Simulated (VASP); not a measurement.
# BeSn (P-3m1) in VASP: further runs

The runs below take BeSn through single point, with PBEsol.

Program: VASP 6.6.1. These are calculated values, not measurements. Logs are shortened: lines on timing, memory, paths and dates and some standing lists are left out, and cuts for length are marked.

## Step 1: The cell of the first run

It takes space group P-3m1 (No. 164, trigonal). The conventional cell has a = 3.063 Å, b = 3.063 Å, c = 9.634 Å, α = 90.00°, β = 90.00°, γ = 120.00°. Around Be (site symmetry 3m) lie 9 Be at 2.90 to 3.06 Å and 3 Sn at 2.91 Å. Around Sn (site symmetry 3m) lie 3 Be at 2.91 Å and 9 Sn at 3.06 to 3.23 Å.

The cell comes from a database or a generator and needn't be the stable form of this composition.

## Step 2: Single point, PBEsol (Mg replaced by Be, lengths x 0.904, strained and moved within the space group)

Contents of INCAR:

```
SYSTEM = BeSn
  PREC = Accurate
  ENCUT = 520
  EDIFF = 1E-6
  ISMEAR = 0
  SIGMA = 0.1
  LREAL = .FALSE.
  LASPH = .TRUE.
  NELM = 100
  ALGO = Normal
  ISIF = 2
  LWAVE = .FALSE.
  LCHARG = .FALSE.
  GGA = PS
  NBANDS = 24
```

Contents of KPOINTS:

```
Automatic mesh
0
G
  6 6 2
  0 0 0
```

Contents of POSCAR:

```
BeSn
1.0
    3.0630950902      0.0000000000      0.0000000000
   -1.5315475451      2.6527181623      0.0000000000
    0.0000000000      0.0000000000      9.6339695839
Be Sn
2 2
Direct
    0.6666666700      0.3333333300      0.8806860000
    0.3333333300      0.6666666700      0.1193140000
    0.3333333300      0.6666666700      0.6402140000
    0.6666666700      0.3333333300      0.3597860000
```

Potentials or basis: VASP PAW PBE potentials, release 64 (Be, Sn_d).

Command:

```
$ cat potpaw_PBE.64/Be/POTCAR potpaw_PBE.64/Sn_d/POTCAR > POTCAR
$ mpirun -np 1 vasp_std > vasp.out
```

OUTCAR:

```text
SYSTEM = BeSn
   PREC = Accurate
   ENCUT = 520
   EDIFF = 1E-6
   ISMEAR = 0
   LREAL = .FALSE.
   LASPH = .TRUE.
   NELM = 100
   ISIF = 2
   GGA = PS

 ion  position               nearest neighbor table
   1  0.667  0.333  0.881-   3 2.91   3 2.91   3 2.91
   2  0.333  0.667  0.119-   4 2.91   4 2.91   4 2.91
   3  0.333  0.667  0.640-   1 2.91   1 2.91   1 2.91   4 3.23   4 3.23   4 3.23
   4  0.667  0.333  0.360-   2 2.91   2 2.91   2 2.91   3 3.23   3 3.23   3 3.23

  LATTYP: Found a hexagonal cell.
 ALAT       =     3.0630950902
 C/A-ratio  =     3.1451748314

  Lattice vectors:

 A1 = (   3.0630950902,   0.0000000000,   0.0000000000)
 A2 = (  -1.5315475451,   2.6527181623,   0.0000000000)
 A3 = (   0.0000000000,   0.0000000000,   9.6339695839)

Analysis of symmetry for initial positions (statically):
=====================================================================
 Subroutine PRICEL returns:
 Original cell was already a primitive cell.

 Routine SETGRP: Setting up the symmetry group for a
 hexagonal supercell.

 Subroutine GETGRP returns: Found 12 space group operations
 (whereof 12 operations were pure point group operations)
 out of a pool of 24 trial point group operations.

The static configuration has the point symmetry D_3d.

Analysis of symmetry for dynamics (positions and initial velocities):
=====================================================================
 Subroutine PRICEL returns:
 Original cell was already a primitive cell.

 Routine SETGRP: Setting up the symmetry group for a
 hexagonal supercell.

 Subroutine GETGRP returns: Found 12 space group operations
 (whereof 12 operations were pure point group operations)
 out of a pool of 24 trial point group operations.

The dynamic configuration has the point symmetry D_3d.

 Subroutine INISYM returns: Found 12 space group operations
 (whereof 12 operations are pure point group operations),
 and found     1 'primitive' translations

----------------------------------------------------------------------------------------

                                     Primitive cell

  volume of cell :      78.2811

  direct lattice vectors                    reciprocal lattice vectors
     3.063095090  0.000000000  0.000000000     0.326467175  0.188485911  0.000000000
    -1.531547545  2.652718162  0.000000000     0.000000000  0.376971822  0.000000000
     0.000000000  0.000000000  9.633969584     0.000000000  0.000000000  0.103799373

  length of vectors
     3.063095090  3.063095090  9.633969584     0.376971822  0.376971822  0.103799373

  position of ions in fractional coordinates (direct lattice)
     0.666666670  0.333333330  0.880686000
     0.333333330  0.666666670  0.119314000
     0.333333330  0.666666670  0.640214000
     0.666666670  0.333333330  0.359786000

  ion indices of the primitive-cell ions
   primitive index   ion index
                 1           1
                 2           2
                 3           3
                 4           4

----------------------------------------------------------------------------------------

 KPOINTS: Automatic mesh

Automatic generation of k-mesh.
 Grid dimensions read from file:
 generate k-points for:    6    6    2

 Generating k-lattice:

  Cartesian coordinates                     Fractional coordinates (reciprocal lattice)
     0.054411196  0.031414319  0.000000000     0.166666667  0.000000000  0.000000000
     0.000000000  0.062828637  0.000000000     0.000000000  0.166666667  0.000000000
     0.000000000  0.000000000  0.051899686     0.000000000  0.000000000  0.500000000

  Length of vectors
     0.062828637  0.062828637  0.051899686

  Shift w.r.t. Gamma in fractional coordinates (k-lattice)
     0.000000000  0.000000000  0.000000000

 Subroutine IBZKPT returns following result:
 ===========================================

 Found     14 irreducible k-points:

 Following reciprocal coordinates:
            Coordinates               Weight
  0.000000  0.000000  0.000000      1.000000
  0.166667  0.000000  0.000000      6.000000
  0.333333 -0.000000  0.000000      6.000000
  0.500000 -0.000000  0.000000      3.000000
  0.166667  0.166667  0.000000      6.000000
  0.333333  0.166667  0.000000     12.000000
  0.333333  0.333333  0.000000      2.000000
  0.000000  0.000000  0.500000      1.000000
  0.166667  0.000000  0.500000      6.000000
  0.333333 -0.000000  0.500000      6.000000
  0.500000 -0.000000  0.500000      3.000000
  0.166667  0.166667  0.500000      6.000000
  0.333333  0.166667  0.500000     12.000000
  0.333333  0.333333  0.500000      2.000000
   k-points           NKPTS =     14   k-points in BZ     NKDIM =     14   number of bands    NBANDS=     24
   number of dos      NEDOS =    301   number of ions     NIONS =      4
   total plane-waves  NPLWV =  41472
   dimension x,y,z NGX =    24 NGY =   24 NGZ =   72
   dimension x,y,z NGXF=    48 NGYF=   48 NGZF=  144
   ions per type =               2   2
   NGX,Y,Z   is equivalent  to a cutoff of  13.03, 13.03, 12.42 a.u.
   NGXF,Y,Z  is equivalent  to a cutoff of  26.05, 26.05, 24.85 a.u.
 SYSTEM =  BeSn
   PREC   = accura    normal or accurate (medium, high low for compatibility)
   ISTART =      0    job   : 0-new  1-cont  2-samecut
   ICHARG =      2    charge: 1-file 2-atom 10-const
   ISPIN  =      1    spin polarized calculation?
   LNONCOLLINEAR =      F non collinear calculations
   LSORBIT =      F    spin-orbit coupling
   LASPH  =      T    aspherical Exc in radial PAW
   ENCUT  =  520.0 eV  38.22 Ry    6.18 a.u.   5.70  5.70 17.91*2*pi/ulx,y,z
   NELM   =    100;   NELMIN=  2; NELMDL= -5     # of ELM steps
   EDIFF  = 0.1E-05   stopping-criterion for ELM
   LREAL  =      F    real-space projection
   EDIFFG = 0.1E-04   stopping-criterion for IOM
   NSW    =      0    number of steps for IOM
   IBRION =     -1    ionic relax: 0-MD 1-quasi-New 2-CG
   NFREE  =      0    steps in history (QN), initial steepest desc. (CG)
   ISIF   =      2    stress and relaxation
   ISYM   =      2    0-nonsym 1-usesym 2-fastsym
   POTIM  = 0.5000    time-step for ionic-motion
   TEBEG  =    0.0;   TEEND  =   0.0 temperature during run
   PSTRESS=    0.0 pullay stress
   NELECT =      32.0000    total number of electrons
   NUPDOWN=      -1.0000    fix difference up-down
   EMIN   =  10.00;   EMAX   =-10.00  energy-range for DOS
   EFERMI =   0.00;   METHOD = LEGACY
   ISMEAR =     0;   SIGMA  =   0.10  broadening in eV -4-tet -1-fermi 0-gaus
   EFERMI_NEDOS =   21; number of points for ismear=-14 and -15
   IALGO  =     38    algorithm
   IMIX   =      4    mixing-type and parameters
     AMIX     =   0.40;   BMIX     =  1.00
     AMIX_MAG =   1.60;   BMIX_MAG =  1.00
  volume/ion in A,a.u.               =      19.57       132.07
  Fermi-wavevector in a.u.,A,eV,Ry     =   1.214990  2.295997 20.084914  1.476200
  Thomas-Fermi vector in A             =   2.350391
   LORBIT       =      0    0 simple, 1 ext, 2 COOP (PROOUT), +10 PAW based schemes
   GGA     = PS    functional components
   LHFCALC =     F    Hartree Fock is set to
   AEXX    =    0.0000 exact exchange contribution
   IVDW    =     0    specifies the selected vdW correction
   LEPSILON=     F    determine dielectric tensor
   LRPA    =     F    only Hartree local field effects (RPA)
 non-spin polarized calculation
 Gauss-broadening in eV      SIGMA  =   0.10
  energy-cutoff  :      520.00
  volume of cell :       78.28
 maximum number of plane-waves:      2136
 NGX is ok and might be reduce to    24
   NGX = 11   NGY = 11   NGZ = 35

 number of electron      31.9999992 magnetization

 Free energy of the ion-electron system (eV)
  ---------------------------------------------------
  ext. energy  EPLUGINS =         0.00000000
  ---------------------------------------------------
  free energy    TOTEN  =       -13.20236404 eV

  energy without entropy =      -13.17823073  energy(sigma->0) =      -13.19029739

 E-fermi :   7.0927     XC(G=0): -10.1262

 val. band max:        7.0459647491   @ k =   0.5000  -0.0000   0.5000
 cond. band min:       7.1096527725   @ k =   0.3333   0.1667   0.5000
 fundamental gap:      0.0636880234
 Fermi energy:         7.0926903461

 k-point     1 :       0.0000    0.0000    0.0000
  band No.  band energies     occupation
      1     -14.7228      2.00000
      2     -14.7183      2.00000
      3     -14.7170      2.00000
      4     -14.7170      2.00000
      5     -14.7091      2.00000
      6     -14.7091      2.00000
[... 16 lines left out ...]
     23      16.0393      0.00000
     24      16.9428      0.00000

 k-point     2 :       0.1667    0.0000    0.0000
  band No.  band energies     occupation
      1     -14.7623      2.00000
      2     -14.7356      2.00000
      3     -14.6665      2.00000
      4     -14.6425      2.00000
      5     -14.6352      2.00000
      6     -14.6296      2.00000
[... 16 lines left out ...]
     23      14.5609      0.00000
     24      15.0571      0.00000

 k-point     3 :       0.3333   -0.0000    0.0000
  band No.  band energies     occupation
      1     -14.8390      2.00000
      2     -14.7928      2.00000
      3     -14.6632      2.00000
      4     -14.6174      2.00000
      5     -14.5538      2.00000
      6     -14.4984      2.00000
[... 16 lines left out ...]
     23      12.8080      0.00000
     24      13.1139      0.00000

 k-point     4 :       0.5000   -0.0000    0.0000
  band No.  band energies     occupation
      1     -14.8762      2.00000
      2     -14.8223      2.00000
      3     -14.7127      2.00000
      4     -14.6470      2.00000
      5     -14.5670      2.00000
      6     -14.4612      2.00000
[... 16 lines left out ...]
     23      12.5932      0.00000
     24      13.7126      0.00000

 k-point     5 :       0.1667    0.1667    0.0000
  band No.  band energies     occupation
      1     -14.7421      2.00000
      2     -14.7371      2.00000
      3     -14.6521      2.00000
      4     -14.6516      2.00000
      5     -14.5872      2.00000
      6     -14.5783      2.00000
[... 16 lines left out ...]
     23      12.6672      0.00000
     24      14.0045      0.00000

 k-point     6 :       0.3333    0.1667    0.0000
  band No.  band energies     occupation
      1     -14.7766      2.00000
      2     -14.7304      2.00000
      3     -14.6842      2.00000
      4     -14.6396      2.00000
      5     -14.5846      2.00000
      6     -14.5121      2.00000
[... 16 lines left out ...]
     23      10.9395      0.00000
     24      13.0820      0.00000

 k-point     7 :       0.3333    0.3333    0.0000
  band No.  band energies     occupation
      1     -14.6714      2.00000
      2     -14.6381      2.00000
      3     -14.6381      2.00000
      4     -14.5794      2.00000
      5     -14.5788      2.00000
      6     -14.5788      2.00000
[... 16 lines left out ...]
     23      10.1893      0.00000
     24      10.1893      0.00000

 k-point     8 :       0.0000    0.0000    0.5000
  band No.  band energies     occupation
      1     -14.7228      2.00000
      2     -14.7184      2.00000
      3     -14.7170      2.00000
      4     -14.7170      2.00000
      5     -14.7091      2.00000
      6     -14.7091      2.00000
[... 16 lines left out ...]
     23      16.1797      0.00000
     24      16.1797      0.00000

 k-point     9 :       0.1667    0.0000    0.5000
  band No.  band energies     occupation
      1     -14.7623      2.00000
      2     -14.7356      2.00000
      3     -14.6665      2.00000
      4     -14.6426      2.00000
      5     -14.6352      2.00000
      6     -14.6296      2.00000
[... 16 lines left out ...]
     23      14.9827      0.00000
     24      15.4380      0.00000

 k-point    10 :       0.3333   -0.0000    0.5000
  band No.  band energies     occupation
      1     -14.8390      2.00000
      2     -14.7928      2.00000
      3     -14.6632      2.00000
      4     -14.6174      2.00000
      5     -14.5538      2.00000
      6     -14.4984      2.00000
[... 16 lines left out ...]
     23      13.9186      0.00000
     24      14.4674      0.00000

 k-point    11 :       0.5000   -0.0000    0.5000
  band No.  band energies     occupation
      1     -14.8762      2.00000
      2     -14.8224      2.00000
      3     -14.7127      2.00000
      4     -14.6470      2.00000
      5     -14.5671      2.00000
      6     -14.4612      2.00000
[... 16 lines left out ...]
     23      12.1718      0.00000
     24      12.4582      0.00000

 k-point    12 :       0.1667    0.1667    0.5000
  band No.  band energies     occupation
      1     -14.7421      2.00000
      2     -14.7371      2.00000
      3     -14.6521      2.00000
      4     -14.6516      2.00000
      5     -14.5872      2.00000
      6     -14.5783      2.00000
[... 16 lines left out ...]
     23      12.5311      0.00000
     24      12.9874      0.00000

 k-point    13 :       0.3333    0.1667    0.5000
  band No.  band energies     occupation
      1     -14.7766      2.00000
      2     -14.7304      2.00000
      3     -14.6842      2.00000
      4     -14.6396      2.00000
      5     -14.5846      2.00000
      6     -14.5121      2.00000
[... 16 lines left out ...]
     23      11.2070      0.00000
     24      11.9839      0.00000

 k-point    14 :       0.3333    0.3333    0.5000
  band No.  band energies     occupation
      1     -14.6714      2.00000
      2     -14.6381      2.00000
      3     -14.6381      2.00000
      4     -14.5793      2.00000
      5     -14.5788      2.00000
      6     -14.5788      2.00000
[... 16 lines left out ...]
     23      12.1027      0.00000
     24      12.1027      0.00000

------------------------ aborting loop because EDIFF is reached ----------------------------------------

  FORCE on cell =-STRESS in cart. coord.  units (eV):
  Direction    XX          YY          ZZ          XY          YZ          ZX
  --------------------------------------------------------------------------------------
  -------------------------------------------------------------------------------------
  Total       -0.0906477     -0.0906477     -1.9628529     -0.0000000      0.0000000      0.0000000
  in kB       -1.8552848     -1.8552848    -40.1736660     -0.0000000      0.0000000      0.0000000
  external PRESSURE =     -14.6280785 kB  Pullay stress =       0.0000000 kB

 VOLUME and BASIS-vectors are now :
 -----------------------------------------------------------------------------
  energy-cutoff  :      520.00
  volume of cell :       78.28
      direct lattice vectors                 reciprocal lattice vectors
     3.063095090  0.000000000  0.000000000     0.326467175  0.188485911  0.000000000
    -1.531547545  2.652718162  0.000000000     0.000000000  0.376971822  0.000000000
     0.000000000  0.000000000  9.633969584     0.000000000  0.000000000  0.103799373

 POSITION                                       TOTAL-FORCE (eV/Angst)
 -----------------------------------------------------------------------------------
      1.53155      0.88424      8.48450         0.000000     -0.000000      0.710526
     -0.00000      1.76848      1.14947         0.000000      0.000000     -0.710526
     -0.00000      1.76848      6.16780        -0.000000      0.000000      1.661361
      1.53155      0.88424      3.46617         0.000000     -0.000000     -1.661361
 -----------------------------------------------------------------------------------
    total drift:                               -0.000000      0.000000      0.000000

  FREE ENERGIE OF THE ION-ELECTRON SYSTEM (eV)
  ---------------------------------------------------
  free  energy   TOTEN  =       -13.2023640427 eV

  energy  without entropy=      -13.1782307286  energy(sigma->0) =      -13.19029739
```

It took 12 s on 1 thread of Intel Xeon Platinum 8488C (Sapphire Rapids), shared host; peak memory 0.19 GiB.

Results:

| Property | Result |
| --- | --- |
| Free energy | -13.2024 eV |
| Pressure | -1.5 GPa |
| Largest force | 1.661 eV/Å |
| Band gap on the k mesh | none (metal or under the smearing width) |

Forces on the atoms (eV/Å):
```
Be   0.000  0.000  0.711
Be   0.000  0.000 -0.711
Sn   0.000  0.000  1.661
Sn   0.000  0.000 -1.661
```

Stress tensor (GPa, compression positive):
```
-0.19  0.00  0.00
 0.00 -0.19  0.00
 0.00  0.00 -4.02
```

Levels at points of the mesh, in eV from the Fermi level:
```tsv
k point	band 14	band 15	band 16	band 17	band 18	band 19
(0.00, 0.00, 0.00)	-4.00	-3.28	3.78	4.02	7.35	7.35
(0.50, 0.00, 0.00)	-4.45	-2.38	-2.07	0.55	1.26	1.55
(0.00, 0.00, 0.50)	-5.92	-0.87	0.49	7.45	7.45	7.91
(0.50, 0.00, 0.50)	-4.57	-1.85	-1.53	-0.80	-0.05	3.29
```

Caveat: the k mesh is coarse (spacing up to 0.39 Å⁻¹), so the values aren't converged; the PAW data sets were made with another functional, which shifts forces and pressure a little.

## Step 3: Single point, PBEsol (Mg replaced by Be, lengths x 0.904, strained and moved within the space group)

Contents of INCAR:

```
SYSTEM = BeSn
PREC = Accurate ; ENCUT = 520
EDIFF = 1E-7 ; ISMEAR = 0
SIGMA = 0.1 ; LREAL = .False.
LASPH = .True. ; NELM = 100
ALGO = Normal ; ISIF = 2
LWAVE = .False. ; LCHARG = .False.
GGA = PS ; NBANDS = 24
```

Contents of KPOINTS:

```
Automatic mesh
0
Gamma
  15 15 6
  0 0 0
```

POSCAR is that of step 2.

Potentials or basis: VASP PAW PBE potentials, release 64 (Be, Sn_d).

Command:

```
$ cat potpaw_PBE.64/Be/POTCAR potpaw_PBE.64/Sn_d/POTCAR > POTCAR
$ mpirun -np 1 vasp_std > vasp.out
```

Wall time 1.9 min (1 thread of Intel Xeon Platinum 8488C (Sapphire Rapids), shared host); peak memory 0.36 GiB.

Results (log left out):

```
Free energy            : -13.3309 eV
Pressure               : -1.8 GPa
Largest force          : 1.297 eV/Å
Band gap on the k mesh : none (metal or under the smearing width)
```

Forces on the atoms (eV/Å):
```
Be   0.000  0.000  0.692
Be   0.000  0.000 -0.692
Sn   0.000  0.000  1.297
Sn   0.000  0.000 -1.297
```

Stress tensor (GPa, compression positive):
```
-0.08  0.00  0.00
 0.00 -0.08  0.00
 0.00  0.00 -5.24
```

Levels at points of the mesh, in eV from the Fermi level:
```tsv
k point	band 12	band 13	band 14	band 15	band 16	band 17	band 18	band 19	band 20	band 21
(0.00, 0.00, 0.00)	-10.25	-6.90	-3.83	-3.11	3.95	4.19	7.49	7.49	8.28	8.28
(0.00, 0.00, 0.50)	-10.30	-6.03	-5.80	-0.69	0.65	7.57	7.57	8.08	8.08	8.19
```

Caveat: the PAW data sets were made with another functional, which shifts forces and pressure a little.
